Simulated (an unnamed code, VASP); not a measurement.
# Cross-check of ZrS2 between VASP and the unnamed code, part 2 of 2

One calculation is typed for both programs; each brings its own data sets and cutoff. How far apart do they land?

VASP 6.6.1 and the unnamed code.

So far: The structure; VASP: band structure, PBE0.

## Step 3: unnamed code: band structure, PBE0

Level of this step: the unnamed code beside VASP: Kohn-Sham DFT, plane waves, PBE0 (unnamed code).

The unnamed code runs on its default PAW (the set named soft_2) files.

The same cell, functional, mesh and smearing now go to the unnamed code, which takes its cutoff from its data sets.

The input, input.yaml:

```yaml
crystal:
  lattice:
    - [3.6614999931, 0.0, 0.0]
    - [-1.8307499965, 3.17095201, 0.0]
    - [0.0, 0.0, 5.827]
  atoms:
    - { symbol: Zr, position: [0.0, 0.0, 0.0] }
    - { symbol: S, position: [0.3333333333, 0.6666666667, 0.23790997] }
    - { symbol: S, position: [0.6666666667, 0.3333333333, 0.76209003] }
hamiltonian:
  xc: pbe0
  pseudopotentials: { kind: paw }
kpoints:
  mp_grid: { grid: [5, 5, 3] }
  band_path:
    path:
      - [0.0, 0.0, 0.0]
      - [0.11111, 0.0, 0.0]
      - [0.44444, 0.0, 0.0]
      - [0.38889, 0.22222, 0.0]
      - [0.18519, 0.18519, 0.0]
      - [0.0, 0.0, 0.11111]
      - [0.0, 0.0, 0.5]
      - [0.44444, 0.0, 0.5]
      - [0.5, 0.0, 0.5]
      - [0.38889, 0.22222, 0.5]
      - [0.18519, 0.18519, 0.5]
      - [0.5, 0.0, 0.38889]
      - [0.33333, 0.33333, 0.0]
      - [0.33333, 0.33333, 0.5]
    npoints: 1
scf:
  occupations: { method: gaussian, width: 0.03 }
  n_extra_bands: 7
output:
  forces: true
  stress: true
  eigenvalues: true
```

The run is started by

```console
dft run input.yaml --threads 4 --pin off --max-ram 9216MiB --backend cpu --events-out ev --progress --plain --runs-dir out
```

Numbers of over 12 decimals in the logs are rounded to 6 here.

What it wrote:

```text
Warning: output.stress: scf.convergence.dr2_threshold = 1e-7 eV (the SCF's general default) is looser than the 3e-10 eV advised for a printed stress (1e-10 eV for each atom of the cell: 3). What an SCF threshold leaves in a stress goes as its square root, and in the free energy as the threshold itself, and one threshold admits the most on a small cell: [figures from the program's tests cut] Set scf.convergence.dr2_threshold to 3e-10 eV or tighter. The threshold is an SCF's pass mark: one that does not reach it within its budget of iterations ends unconverged, or closes short of it on a stop that the run arms, and scf.convergence.dr2_threshold's page says what that costs each kind of run
Warning: output.stress: scf.exx.energy_threshold = 1e-6 eV is looser than the 3e-8 eV advised for a stress under a hybrid functional (1e-8 eV for each atom of the cell: 3). Every SCF of the exchange loop can meet its threshold on dr2 while the loop round them stops early: no threshold on dr2 bounds what that leaves in the stress. Set scf.exx.energy_threshold to 3e-8 eV or tighter. The threshold is the loop's pass mark: a loop that does not reach it within its budget of cycles ends unconverged, and scf.exx.energy_threshold's page has the law
scf.n_extra_bands = 7 over 12 filled bands (N_el = 24.0): the run solves 19 bands
Engine: dft, aarch64-unknown-linux-gnu
Pseudopotentials: kind: paw
Pseudopotential: Zr, paw, valence charge 12, recommended cutoff 420 eV (normal), Zr.paw
Pseudopotential: S, paw, valence charge 6, recommended cutoff 420 eV (normal), S.paw
Functional definition: PBE0
  parameter a = 0.25
  parameter kappa = 0.804
  parameter beta = 0.066725
  exchange = (1 - a)*pbe_x(kappa = kappa, mu = beta*pi^2/3) + a*exact_x
  correlation = pbe_c(beta = beta)
Crystal: 3 atoms, lattice volume = 67.654 Å³
Basis set: ecut = 420 eV, 1327 PW (Γ), exchange–correlation on 50×50×80 points (8 copies of the dense FFT grid, shifted against one another)
Bands: 19, of which v1, the nominal top of the filled ones, is band 12 counted from 1 (11 counted from 0)
Symmetry: 12 space group operations
Space group: P-3m1 (ITA 164), of the structure as read, at distance tolerance 4.1e-5 Å
k-points: 12 of 75
Non-local potential: Zr, projectors of the file, l = 0: 3, l = 1: 2, l = 2: 2, l = 3: 2
Non-local potential: S, projectors of the file, l = 0: 2, l = 1: 2, l = 2: 2
PAW form: soft (Blöchl's): semilocal exchange-correlation on the pseudo side does not see the compensation charge
PAW frozen core: Zr, regenerated for the run's functional, and the local potential with it (the file was generated under x = pbe(κ = 0.804, μ = 0.219515), c = pbe(β = 0.066725))
PAW frozen core: S, regenerated for the run's functional, and the local potential with it (the file was generated under x = pbe(κ = 0.804, μ = 0.219515), c = pbe(β = 0.066725))
PAW one-centre angular grid: Zr, 590 points (default); XC on 64 Gauss nodes
PAW one-centre angular grid: S, 110 points (default); XC on 64 Gauss nodes
Initial density: superposition of atomic densities (neutral atoms: chi_scale 0, normalization atom), corrected by the library's trained network
Initial wavefunctions: pseudopotential atomic-orbital guess
Functional: x = pbe(κ = 0.804, μ = 0.219515), c = pbe(β = 0.066725), warm-up for x = 0.75 pbe(κ = 0.804, μ = 0.219515) + 0.25 exact, c = pbe(β = 0.066725)
SCF iter   1: F=—  HF=-5992.533474 eV  |F-HF|=—  |Δ(HF+E_count)|=         —  Δρ=1.58e-3  dr2=2.20e-3  ethr=1.77e-3  ⟨swp⟩=10.7  Hψ=1076  notcnv=0
preconditioner: auto → none  [insulator: Δε(μ)=1.145 eV  Ē_g=9.635 eV  σ=0.030 eV  W_gap=1.00  n_scr=22 (ndim 8)  ℏωp=18.1 eV  f_vac=0.020  D(μ)=0.00/eV (n_scr^D=0)]
SCF iter   2: F=—  HF=-5992.532923 eV  |F-HF|=—  |Δ(HF+E_count)|=   5.51e-4  Δρ=7.19e-4  dr2=7.58e-4  ethr=9.18e-6  ⟨swp⟩=4.2  Hψ=655  notcnv=0  defer=2
SCF iter   3: F=—  HF=-5992.532931 eV  |F-HF|=—  |Δ(HF+E_count)|=   7.96e-6  Δρ=4.78e-4  dr2=2.28e-4  ethr=3.16e-6  ⟨swp⟩=3.0  Hψ=430  notcnv=0
SCF iter   4: F=-5992.533036 eV  HF=-5992.532988 eV  |F-HF|=4.78e-5  |Δ(HF+E_count)|=   5.69e-5  Δρ=2.33e-4  dr2=2.67e-5  ethr=9.48e-7  ⟨swp⟩=2.0  Hψ=380  notcnv=0
SCF 1 stopped early in 4 iterations: F = -5992.533036 eV  dr2 = 2.67e-5
  greatest PAW one-centre occupation: 0.995 electrons in one spin orbital (limit 2), on the Zr atom at site 0 (counted from 0), in its partial waves of l = 0
Initial density: handed on by an earlier stage of this run
Initial wavefunctions: those handed on with the density
Functional: x = 0.75 pbe(κ = 0.804, μ = 0.219515) + 0.25 exact, c = pbe(β = 0.066725)
Frozen-core exchange: fock
SCF iter   1: F=—  HF=-5996.362118 eV  |F-HF|=—  |Δ(HF+E_count)|=         —  Δρ=8.60e-3  dr2=1.37e-1  ethr=1.11e-6  ⟨swp⟩=9.2  Hψ=1238  notcnv=0
preconditioner: auto → none  [insulator: Δε(μ)=2.830 eV  Ē_g=12.083 eV  σ=0.030 eV  W_gap=1.00  n_scr=22 (ndim 8)  ℏωp=18.1 eV  f_vac=0.020  D(μ)=0.00/eV (n_scr^D=0)]
SCF iter   2: F=—  HF=-5996.338639 eV  |F-HF|=—  |Δ(HF+E_count)|=   2.35e-2  Δρ=5.56e-3  dr2=7.18e-2  ethr=1.11e-6  ⟨swp⟩=5.0  Hψ=989  notcnv=0
SCF iter   3: F=—  HF=-5996.323483 eV  |F-HF|=—  |Δ(HF+E_count)|=   1.52e-2  Δρ=1.63e-3  dr2=4.74e-3  ethr=1.11e-6  ⟨swp⟩=4.8  Hψ=860  notcnv=0
SCF iter   4: F=—  HF=-5996.339391 eV  |F-HF|=—  |Δ(HF+E_count)|=   1.59e-2  Δρ=1.50e-3  dr2=2.54e-3  ethr=1.11e-6  ⟨swp⟩=4.0  Hψ=644  notcnv=0
SCF iter   5: F=—  HF=-5996.338700 eV  |F-HF|=—  |Δ(HF+E_count)|=   6.91e-4  Δρ=3.88e-4  dr2=1.43e-4  ethr=1.11e-6  ⟨swp⟩=3.0  Hψ=575  notcnv=0
SCF iter   6: F=—  HF=-5996.339175 eV  |F-HF|=—  |Δ(HF+E_count)|=   4.75e-4  Δρ=2.29e-4  dr2=4.18e-5  ethr=2.03e-7  ⟨swp⟩=3.8  Hψ=522  notcnv=0
iter 7 solved again at ethr=6.99e-10 eV; its pass at ethr=1.41e-7 eV (dr2=1.68e-7 eV) is discarded
SCF iter   7: F=-5996.339164 eV  HF=-5996.339164 eV  |F-HF|=4.62e-8  |Δ(HF+E_count)|=   1.08e-5  Δρ=1.65e-5  dr2=4.38e-6  ethr=6.99e-10  ⟨swp⟩=4.4  Hψ=1048  notcnv=0  defer=4
SCF 2 stopped early in 7 iterations: F = -5996.339164 eV  dr2 = 4.38e-6
  Residual-converged pass: ⟨swp⟩=3.0  Hψ=479  notcnv=0  max |occ|·‖R‖ = 6.4e-6 eV (tolerance 6.7e-6 eV)  dr2=4.38e-6  dr2_onsite=3.72e-9  max |Δocc| = 0.0e0
  greatest PAW one-centre occupation: 0.993 electrons in one spin orbital (limit 2), on the Zr atom at site 0 (counted from 0), in its partial waves of l = 0
hybrid outer 1: dexx = +1.912e-2 eV, tail = 1.95e-5 eV
Frozen-core exchange: fock
SCF iter   1: F=—  HF=-5996.339126 eV  |F-HF|=—  |Δ(HF+E_count)|=         —  Δρ=4.72e-5  dr2=1.25e-6  ethr=4.06e-7  ⟨swp⟩=4.2  Hψ=499  notcnv=0
preconditioner: auto → none  [insulator: Δε(μ)=2.656 eV  Ē_g=11.940 eV  σ=0.030 eV  W_gap=1.00  n_scr=22 (ndim 8)  ℏωp=18.1 eV  f_vac=0.021  D(μ)=0.00/eV (n_scr^D=0)]
SCF iter   2: F=—  HF=-5996.339126 eV  |F-HF|=—  |Δ(HF+E_count)|=   7.63e-7  Δρ=2.23e-5  dr2=1.73e-7  ethr=4.35e-9  ⟨swp⟩=3.7  Hψ=470  notcnv=0
SCF iter   3: F=—  HF=-5996.339126 eV  |F-HF|=—  |Δ(HF+E_count)|=   4.18e-8  Δρ=8.29e-6  dr2=2.60e-8  ethr=6.55e-10  ⟨swp⟩=3.2  Hψ=406  notcnv=0  defer=3
SCF iter   4: F=—  HF=-5996.339126 eV  |F-HF|=—  |Δ(HF+E_count)|=   8.31e-8  Δρ=3.54e-6  dr2=1.11e-8  ethr=4.96e-11  ⟨swp⟩=4.2  Hψ=643  notcnv=0  defer=3
SCF iter   5: F=-5996.339126 eV  HF=-5996.339126 eV  |F-HF|=3.82e-11  |Δ(HF+E_count)|=   3.03e-9  Δρ=3.29e-7  dr2=6.29e-10  ethr=4.17e-11  ⟨swp⟩=2.8  Hψ=413  notcnv=0
SCF 3 converged in 5 iterations: F = -5996.339126 eV  dr2 = 6.29e-10
  Residual-converged pass: ⟨swp⟩=3.6  Hψ=517  notcnv=0  max |occ|·‖R‖ = 5.3e-7 eV (tolerance 5.4e-7 eV)  dr2=6.36e-10  dr2_onsite=1.69e-12  max |Δocc| = 0.0e0
hybrid outer 2: dexx = +1.338e-6 eV, tail = 5.98e-9 eV, Δε = 6.47e-4 eV (about 1.23e-5 eV left of the loop's levels), ΔF = 6.69e-3 eV/Å (tail 5.57e-4)
NSCF: frozen V_eff on 14 k-points
hybrid SCF converged: 2 outer / 12 inner (+4 warm-up), last move |dexx| = 1.34e-6 eV, tail = 5.98e-9 eV
Stability not checked: this state was not tested for a lower state beside it, because the functional holds exact exchange (a hybrid, or Hartree-Fock), whose exchange loop this test does not read (fock_operator; see scf.lower_state_search)
Free energy (F): -5996.339127 eV
Frozen-core exchange: fock
Harris-Foulkes:  -5996.339127 eV  (|F-HF|=3.82e-11)
Internal energy: -5996.339127 eV  (E = F + TS)
E sigma→0 (E₀):  -5996.339127 eV
Fermi energy:    7.601666 eV
--- Per-component energies (eV) ---
  E_band       = -213.448049
  E_kinetic    = 548.401693
  E_local      = -1327.272284  (includes V_loc(G=0)·N_el)
  E_nonlocal   = 132.923638
  E_hartree    = 467.383427
  E_xc         = -275.998234
  E_vxc        = -284.747353  (∫ρ·V_xc dr)
  E_exx        = -64.221398  (= α·E_x^exact, valence–valence)
  E_paw        = -4174.662054  (= ΣΔE_a)
  E_vpaw       = -89.078262  (= ΣTr[D̂ρ^β])
  E_aug_tail   = 0.000025  (compensation charges beyond the density's cutoff)
  E_ewald      = -1302.336973
  E_core_change = -0.556964  (= ΣΔE_core)
  E_smearing   = -0.000000  (= −TS)
  E_closure    = -0.000000  (closes the sum)
  Σ components = -5996.339127   (vs F -5996.339127, Δ=0.00e0)
--- Forces (eV/Å), atoms counted from 1 ---
  atom   1  Zr    -0.00000000     0.00000000     0.00000000
  atom   2  S      0.00000000     0.00000000     0.58104648
  atom   3  S     -0.00000000     0.00000000    -0.58104648
  max |Σ_I F_I| component: 9.25e-18 eV/Å
--- Stress (GPa, compression-positive) ---
        3.763233       0.000000       0.000000
        0.000000       3.763233      -0.000000
        0.000000      -0.000000       5.251516
  P = ⅓ Tr σ = 4.2593 GPa (42.593 kbar)
--- Band table (eV; the first three rows and the last of 12) ---
  k-point 0: bands = [... 8 lower, 2.7915, 6.1054, 6.1054, 6.2742, 9.3806, 9.3806, 10.5724, 13.2274, ... 3 higher]
  k-point 1: bands = [... 8 lower, 2.8193, 4.9185, 6.0045, 6.0045, 9.3512, 9.3512, 10.8665, 13.5438, ... 3 higher]
  k-point 2: bands = [... 8 lower, 3.0548, 4.0494, 5.2714, 6.1402, 9.4388, 10.4266, 10.9604, 12.7202, ... 3 higher]
  k-point 11: bands = [... 8 lower, 3.3521, 3.6842, 4.0974, 4.7842, 9.7423, 11.1811, 11.2950, 13.1068, ... 3 higher]
```

It took 39 s on 4 threads of Arm Neoverse V2, shared host; peak memory 1 GiB; 2.4 min of CPU time.

In the SCF lines HF is the Harris–Foulkes energy and dr2 the Hartree energy of the density residual, in eV; the loop may stop once dr2 is under the threshold and the program's other checks hold. Hψ counts applications of the Hamiltonian.

## Step 4: Differences

Known differences besides the PAW data sets themselves: exact exchange at q = 0 is treated differently, which shows on coarse meshes; VASP keeps PBE cores, the unnamed code makes them for the functional; the cutoff is 420 eV in the unnamed code and 350 eV in VASP; VASP takes a coarser grid for exact exchange (PRECFOCK = Fast). Total energies have different zeros and are not compared.

The two programs side by side:

| quantity | unnamed code | VASP | difference |
| --- | --- | --- | --- |
| gap over the path points (eV) | 2.505 | 2.504 | +0.001 |

Forces (eV/Å; atoms numbered as in POSCAR):

| atom | unnamed code x, y, z | VASP x, y, z |
| --- | --- | --- |
| Zr1 | 0.000, 0.000, 0.000 | 0.000, 0.000, 0.000 |
| S2 | 0.000, 0.000, 0.581 | 0.000, 0.000, 0.590 |
| S3 | 0.000, 0.000, -0.581 | 0.000, 0.000, -0.590 |

Levels at points of the path, from each program's valence-band top (eV; 4 filled, then empty):

| k (reciprocal lattice) | unnamed code | VASP |
| --- | --- | --- |
| 0.000 0.000 0.000 | -3.53 -0.21 -0.21 -0.04 3.06 3.06 4.25 | -3.52 -0.22 -0.22 -0.04 3.07 3.07 4.26 |
| 0.111 0.000 0.000 | -3.43 -1.05 -0.56 0.00 3.18 3.50 4.37 | -3.42 -1.04 -0.56 0.00 3.19 3.50 4.37 |
| 0.444 0.000 0.000 | -3.05 -2.85 -1.93 -1.57 2.71 4.99 5.28 | -3.04 -2.86 -1.93 -1.57 2.71 5.00 5.29 |
| 0.389 0.222 0.000 | -3.17 -2.51 -2.49 -1.74 3.60 4.92 4.95 | -3.17 -2.52 -2.50 -1.74 3.61 4.93 4.95 |
| 0.185 0.185 0.000 | -3.68 -2.80 -2.13 -0.77 3.54 4.26 5.28 | -3.68 -2.80 -2.13 -0.78 3.54 4.25 5.29 |
| 0.000 0.000 0.111 | -3.52 -0.25 -0.23 -0.23 3.06 3.06 4.32 | -3.52 -0.25 -0.23 -0.23 3.07 3.07 4.32 |
| 0.000 0.000 0.500 | -3.49 -1.97 -0.35 -0.35 3.02 3.02 4.60 | -3.48 -1.96 -0.35 -0.35 3.03 3.03 4.60 |
| 0.444 0.000 0.500 | -3.19 -2.51 -1.32 -0.96 2.54 4.98 5.25 | -3.19 -2.51 -1.32 -0.96 2.54 4.99 5.26 |
| 0.500 0.000 0.500 | -3.20 -2.60 -1.31 -0.93 2.50 5.00 5.29 | -3.19 -2.60 -1.31 -0.93 2.50 5.01 5.30 |
| 0.389 0.222 0.500 | -3.04 -2.66 -2.15 -1.56 3.52 4.79 4.95 | -3.04 -2.66 -2.16 -1.57 3.52 4.79 4.95 |

The forces differ by 4.2 meV/Å r.m.s., which is 1.5 % of the r.m.s. force of 0.28 eV/Å (both taken over all components). Among the levels compared (up to four filled and three empty ones at each point), filled levels agree within 11 meV and empty ones within 11 meV.

## Step 5: What came out

| Quantity | Value |
| --- | --- |
| difference in gap over the path points (band structure, PBE0) | 0.0012 eV |

The difference in gap over the path points is 0.0012 eV (band structure, PBE0), within the 0.08 eV picked in this series as the mark of a large difference. Differences of this kind measure data sets and numerical settings, not the functional's error against experiment.

[Lines on the potential files, build, host, timing and source positions are cut from VASP's logs without a mark.]

[Logs are printed without paths, hosts, clocks, repeated set-up lines and the standing remarks that a program may print on its own settings, such as how far it seeks lower states.]

[Hosts, paths, dates, database ids (printed as entryN), source tags and the programs' standing remarks are cut or masked in the printed files.]
